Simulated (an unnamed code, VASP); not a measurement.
# As: VASP beside the unnamed code, part 2 of 2

Aim: how closely do two programs agree when they are given the same cell, functional and k mesh?  The cell is taken from a series of runs on this material, whose earlier steps may have relaxed or scaled it; both programs get it as it stands.

VASP 6.6.1 and the unnamed code.

So far: The structure; VASP: zone-centre phonons, PBEsol.

**3. The unnamed code: zone-centre phonons, PBEsol**

Level of this step: the unnamed code beside VASP: Kohn-Sham DFT, plane waves, PBEsol (unnamed code).

The unnamed code runs on its default PAW (the set named soft_2) files.

The same cell, functional, mesh and smearing now go to the unnamed code, which takes its cutoff from its data sets.

input.yaml reads:

```yaml
crystal:
  lattice:
    - [0.0, 2.748102361, 5.4978758727]
    - [2.6965388546, 0.0, 5.4978758727]
    - [2.6965388546, 2.748102361, 0.0]
  atoms:
    - { symbol: As, position: [0.9062175873, 0.35860052, 0.64139948] }
    - { symbol: As, position: [0.35860052, 0.9062175873, 0.0937824127] }
    - { symbol: As, position: [0.0937824127, 0.64139948, 0.35860052] }
    - { symbol: As, position: [0.64139948, 0.0937824127, 0.9062175873] }
kpoints:
  mp_grid: { grid: [10, 10, 10] }
hamiltonian:
  xc: pbesol
scf:
  occupations: { method: methfessel_paxton, width: 0.15 }
output:
  eigenvalues: true
phonons:
  method: dfpt
```

Command:

```
> dft run input.yaml --threads 4 --pin off --max-ram 7168MiB --backend cpu --events-out ev --progress --plain --runs-dir out
```

Numbers of over 12 decimals in the logs are rounded to 6 here.

The program printed:

```text
zone centre: on kpoints.mp_grid the ground state, and the responses unless they are solved on pairs of k-points, stand on 282 of the mesh's 1000 k-points, reduced under 2 symmetry operations, with k and −k counted as one. Each operation leaves every solved displacement unchanged or reverses it
Engine: dft, aarch64-unknown-linux-gnu
Pseudopotentials: kind: paw
Pseudopotential: As, paw, valence charge 15, recommended cutoff 420 eV (normal), As.paw
Functional definition: PBEsol
  exchange = pbesol_x
  correlation = pbesol_c
Crystal: 4 atoms, lattice volume = 81.483 Å³
Basis set: ecut = 420 eV, 1615 PW (Γ), exchange–correlation on 90×90×90 points (8 copies of the dense FFT grid, shifted against one another)
Bands: 36, of which v1, the nominal top of the filled ones, is band 30 counted from 1 (29 counted from 0)
Symmetry: 8 space group operations
k-points: 282 of 1000 (irreducible under 2 space group operations, time reversal used)
Non-local potential: As, projectors of the file, l = 0: 2, l = 1: 2, l = 2: 3, l = 3: 1
PAW form: soft (Blöchl's): semilocal exchange-correlation on the pseudo side does not see the compensation charge
PAW frozen core: As, regenerated for the run's functional, and the local potential with it (the file was generated under x = pbe(κ = 0.804, μ = 0.219515), c = pbe(β = 0.066725))
PAW one-centre angular grid: As, 590 points (default); XC on 64 Gauss nodes
Initial density: superposition of atomic densities (neutral atoms: chi_scale 0, normalization atom), corrected by the library's trained network
Initial wavefunctions: pseudopotential atomic-orbital guess
Functional: x = pbesol(κ = 0.804, μ = 0.123457), c = pbesol(β = 0.046)
SCF iter   1: F=—  HF=-19251.828095 eV  |F-HF|=—  |Δ(HF+E_count)|=         —  Δρ=2.14e-3  dr2=4.93e-3  ethr=1.77e-3  ⟨swp⟩=5.4  Hψ=37578  notcnv=0
preconditioner: auto → Kerker (q_TF=auto, 2.593 Å⁻¹)  [metal: Δε(μ)=0.009 eV  Ē_g=9.465 eV  σ=0.150 eV  W_gap=0.05  n_scr=28 (ndim 8)  ℏωp=18.4 eV  f_vac=0.008  D(μ)=1.08/eV (n_scr^D=2)]
SCF iter   2: F=—  HF=-19251.825896 eV  |F-HF|=—  |Δ(HF+E_count)|=   2.20e-3  S|Δr|=    0.00e0  Δρ=1.32e-3  dr2=2.30e-3  ethr=8.22e-6  ⟨swp⟩=2.3  Hψ=20974  notcnv=0
SCF iter   3: F=—  HF=-19251.825636 eV  |F-HF|=—  |Δ(HF+E_count)|=   2.60e-4  S|Δr|=    0.00e0  Δρ=5.15e-4  dr2=5.30e-4  ethr=3.83e-6  ⟨swp⟩=2.0  Hψ=11279  notcnv=0
SCF iter   4: F=—  HF=-19251.825537 eV  |F-HF|=—  |Δ(HF+E_count)|=   9.92e-5  S|Δr|=    0.00e0  Δρ=1.67e-4  dr2=3.98e-5  ethr=8.83e-7  ⟨swp⟩=2.0  Hψ=11621  notcnv=0
SCF iter   5: F=—  HF=-19251.825533 eV  |F-HF|=—  |Δ(HF+E_count)|=   3.68e-6  S|Δr|=    0.00e0  Δρ=3.70e-5  dr2=2.16e-6  ethr=6.63e-8  ⟨swp⟩=2.0  Hψ=11970  notcnv=0
SCF iter   6: F=—  HF=-19251.825534 eV  |F-HF|=—  |Δ(HF+E_count)|=   5.81e-7  S|Δr|=    0.00e0  Δρ=1.10e-5  dr2=1.95e-7  ethr=3.60e-9  ⟨swp⟩=2.0  Hψ=11748  notcnv=0
SCF iter   7: F=—  HF=-19251.825534 eV  |F-HF|=—  |Δ(HF+E_count)|=   5.27e-8  S|Δr|=    0.00e0  Δρ=3.99e-6  dr2=1.90e-8  ethr=3.25e-10  ⟨swp⟩=2.0  Hψ=11726  notcnv=0
SCF iter   8: F=—  HF=-19251.825534 eV  |F-HF|=—  |Δ(HF+E_count)|=   5.11e-9  S|Δr|=    0.00e0  Δρ=8.82e-7  dr2=9.72e-10  ethr=3.16e-11  ⟨swp⟩=2.9  Hψ=18745  notcnv=0
SCF iter   9: F=—  HF=-19251.825534 eV  |F-HF|=—  |Δ(HF+E_count)|=  3.64e-12  S|Δr|=    0.00e0  Δρ=2.29e-7  dr2=4.12e-11  ethr=1.62e-12  ⟨swp⟩=2.0  Hψ=18293  notcnv=0
SCF iter  10: F=-19251.825534 eV  HF=-19251.825534 eV  |F-HF|=3.64e-12  |Δ(HF+E_count)|=  2.91e-11  S|Δr|=    0.00e0  Δρ=6.95e-8  dr2=3.76e-12  ethr=1.00e-12  ⟨swp⟩=8.0  Hψ=52144  notcnv=0
SCF 1 converged in 10 iterations: F = -19251.825534 eV  dr2 = 3.76e-12
  greatest PAW one-centre occupation: 0.999 electrons in one spin orbital (limit 2), on the As atom at site 3 (counted from 0), in its partial waves of l = 2
DFPT response loops at Γ: preconditioner auto → Kerker (q_TF=auto, 2.593 Å⁻¹) (partly filled bands, converged f_vac=0.006); β = 1.00, the filter's whole step (`scf.mixing.beta` (0.50) is not read by the response loops under this deck's `scf.mixing.preconditioner`; to damp them name `kerker` or `kerker_dos`, under which they read `scf.mixing.beta`, and type it under 1.00, their step now; both keys bind the ground state too); Broyden in place of MSR1
SCF converged after 10 iterations
Stability not checked: this state was not tested for a lower state beside it, because cold or Methfessel-Paxton smearing, or corrected tetrahedra, fill the levels in a way that the test cannot read (fill_not_monotonic; see scf.lower_state_search)
Free energy (F): -19251.825534 eV
Harris-Foulkes:  -19251.825534 eV  (|F-HF|=3.64e-12)
Internal energy: -19251.825936 eV  (E = F + TS)
E sigma→0 (E₀):  -19251.825635 eV
Entropy (-TS):   0.000402 eV (0.101 meV/atom)
Fermi energy:    11.207102 eV
Step filling:    the computed levels leave a gap of 0.0078 eV = 0.1 smearing widths at the electron count; against every level under it full and every level over it empty, smearing changes F+E_penalty+E_count by +0.316 meV and its σ→0 estimate by +0.215 meV
--- Per-component energies (eV) ---
  E_band       = -894.738082
  E_kinetic    = 411.221999
  E_local      = -6424.031386  (includes V_loc(G=0)·N_el)
  E_nonlocal   = -2673.346366
  E_hartree    = 3590.894957
  E_xc         = -315.464665
  E_vxc        = -317.738497  (∫ρ·V_xc dr)
  E_paw        = -7170.030954  (= ΣΔE_a)
  E_vpaw       = 927.366245  (= ΣTr[D̂ρ^β])
  E_aug_tail   = 0.000029  (compensation charges beyond the density's cutoff)
  E_ewald      = -6674.935266
  E_core_change = 3.865715  (= ΣΔE_core)
  E_smearing   = 0.000402  (= −TS)
  E_closure    = -0.000000  (closes the sum)
  Σ components = -19251.825534   (vs F -19251.825534, Δ=0.00e0)
--- Band table (eV; the first three rows and the last of 282) ---
  k-point 0: bands = [... 26 lower, 7.5951, 8.1379, 8.1929, 13.3236, 13.7965, 13.8455, 14.7295, 14.7800, ... 2 higher]
  k-point 1: bands = [... 26 lower, 7.7219, 8.2923, 8.4645, 12.8748, 13.8318, 14.1808, 14.5149, 14.6568, ... 2 higher]
  k-point 2: bands = [... 26 lower, 8.1105, 8.6663, 9.1039, 11.8435, 13.3511, 13.4173, 14.4682, 14.7142, ... 2 higher]
  k-point 281: bands = [... 26 lower, 7.8701, 9.1354, 9.2542, 9.3708, 9.5631, 12.9681, 14.9760, 15.6867, ... 2 higher]
--- Phonons (Γ-DFPT): 3 representative perturbations + reference, on 282 of 1000 k-points (Σ response iterations 9) ---
  k mesh reduced under 2 symmetry operations, with k and −k counted as one. Each operation leaves every solved displacement unchanged or reverses it
  ASR residual: 1.279e-5 → 0.000e0 eV/Å²; symmetrization residual: 3.198e-7 eV/Å²
  ASR residual per site (eV/Å²): 1.28e-5 1.28e-5 1.28e-5 1.28e-5
  Γ frequencies (cm⁻¹): -74.68 0.00 0.00 0.00 66.77 78.74 122.40 126.69 129.34 176.40 193.84 195.39
  non-analytic LO–TO correction: not included (Born effective charges unavailable; polar crystals: no LO–TO splitting at Γ)
```

Elapsed: 1.8 min, on 4 threads of Arm Neoverse V1, shared host; peak memory 2.7 GiB.

**4. Differences**

Known differences besides the PAW data sets themselves: the data sets differ in valence electrons: 60 a cell in the unnamed code, 20 in VASP; the data sets hold 60 valence electrons in the unnamed code (default PAW (the set named soft_2) files) and 20 in VASP; the cutoff is 420 eV in the unnamed code and 500 eV in VASP; the unnamed code makes its cores anew for this functional, VASP keeps those of its PBE data sets. Total energies have different zeros and are not compared.

Compared:

| quantity | unnamed code | VASP | difference |
| --- | --- | --- | --- |
| mode 1 (cm⁻¹) | -74.7 | -66.2 | +12.74 % |
| mode 5 (cm⁻¹) | 66.8 | 66.5 | +0.40 % |
| mode 6 (cm⁻¹) | 78.7 | 78.6 | +0.13 % |
| mode 7 (cm⁻¹) | 122.4 | 127.3 | -3.87 % |
| mode 8 (cm⁻¹) | 126.7 | 129.4 | -2.10 % |
| mode 9 (cm⁻¹) | 129.3 | 131.1 | -1.34 % |
| mode 10 (cm⁻¹) | 176.4 | 178.2 | -0.98 % |
| mode 11 (cm⁻¹) | 193.8 | 197.7 | -1.94 % |
| mode 12 (cm⁻¹) | 195.4 | 199.1 | -1.86 % |

**5. What moves the difference**

The difference is large enough to ask for its cause, so further runs change the set-up of one program at a time, as the table lists.

| run | difference in mode 1 (%) |
| --- | --- |
| as above | 13 |
| VASP with the data sets As_d and a cutoff of 600 eV | 3.3 |

**6. Results**

```json
{"difference in mode 1 (zone-centre phonons, PBEsol)": "13 %"}
```

In words: The difference in mode 1 is 13 % (zone-centre phonons, PBEsol), beyond the 3 % picked in this series as the mark of a large difference. For zone-centre phonons, PBEsol: with VASP with the data sets As_d and a cutoff of 600 eV the difference in mode 1 shrinks in size, from 13 to 3.3 %. How closely two codes agree says nothing of how well the functional describes the real material.

[Lines on the potential files, build, host, timing and source positions are cut from VASP's logs without a mark.]

[Logs are printed without paths, hosts, clocks, repeated set-up lines and the standing remarks that a program may print on its own settings, such as how far it seeks lower states.]

[Hosts, paths, dates, database ids (printed as entryN), source tags and the programs' standing remarks are cut or masked in the printed files.]
